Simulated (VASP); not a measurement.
A run of VASP 6.6.1 is set up as follows.

File INCAR:

```
ALGO = Fast
DIPOL = 0.5 0.5 0.502
EDIFF = 1E-6
ENCUT = 520
GGA = PE
IDIPOL = 3
ISIF = 2
ISMEAR = 0
ISPIN = 2
LASPH = T
LCHARG = T
LDIPOL = T
LELF = T
LMAXMIX = 4
LORBIT = 11
LREAL = F
LVACPOTAV = T
LVHAR = T
LWAVE = F
MAGMOM = 0 0 0 0 0 0 4 4
NELM = 100
PREC = Accurate
SIGMA = 0.05
```

Contents of KPOINTS:

```
k-points
0
Gamma
  8 8 1
```

The input POSCAR:

```
MnCdS2
1.0
    4.0810996571      0.0000000000      0.0000000000
   -2.0405498285      3.5343359784      0.0000000000
    0.0000000000      0.0000000000     25.6789247244
Cd S Mn
2 4 2
Direct
    0.6666666700      0.3333333400      0.2920683043
    0.6666666700      0.3333333400      0.5495680606
    0.0000000000      0.0000000000      0.3281199800
    0.6666666700      0.3333333400      0.4504319394
    0.0000000000      0.0000000000      0.5856197363
    0.6666666700      0.3333333400      0.7079316957
    0.0000000000      0.0000000000      0.4222999828
    0.0000000000      0.0000000000      0.6797997392
```

Potentials or basis: VASP PAW PBE potentials, release 64 (Cd, S, Mn_pv).

Command:

```bash
$ cat potpaw_PBE.64/Cd/POTCAR potpaw_PBE.64/S/POTCAR potpaw_PBE.64/Mn_pv/POTCAR > POTCAR
$ mpirun -np 1 vasp_std > vasp.out
```

Problem. Estimate the work function of the upper face.

Solution. 6.12 eV.

Problem. Estimate the work function of the lower face.

Solution. 3.34 eV.

Problem. What does it give for the net moment?

Solution. 9.21 μB per cell.

Problem. Predict the site moments.

Solution. Cd -0.03, +0.03; S -0.03, +0.06, +0.03, -0.01; Mn +4.26, +4.12 μB.

Forces on the atoms (eV/Å):
```
Cd   0.000  0.000  0.085
Cd   0.000  0.000  0.347
S    0.000  0.000 -0.068
S    0.000  0.000 -0.517
S    0.000  0.000 -0.079
S    0.000  0.000 -0.508
Mn   0.000  0.000  0.180
Mn   0.000  0.000  0.561
```

Caveat: only a ferromagnetic start was run, and an antiferromagnetic order may lie lower in energy.

Timing: the VASP run behind this needed 10 min on one MPI rank of Intel Xeon 6975P-C (Granite Rapids). The host was shared with other jobs.
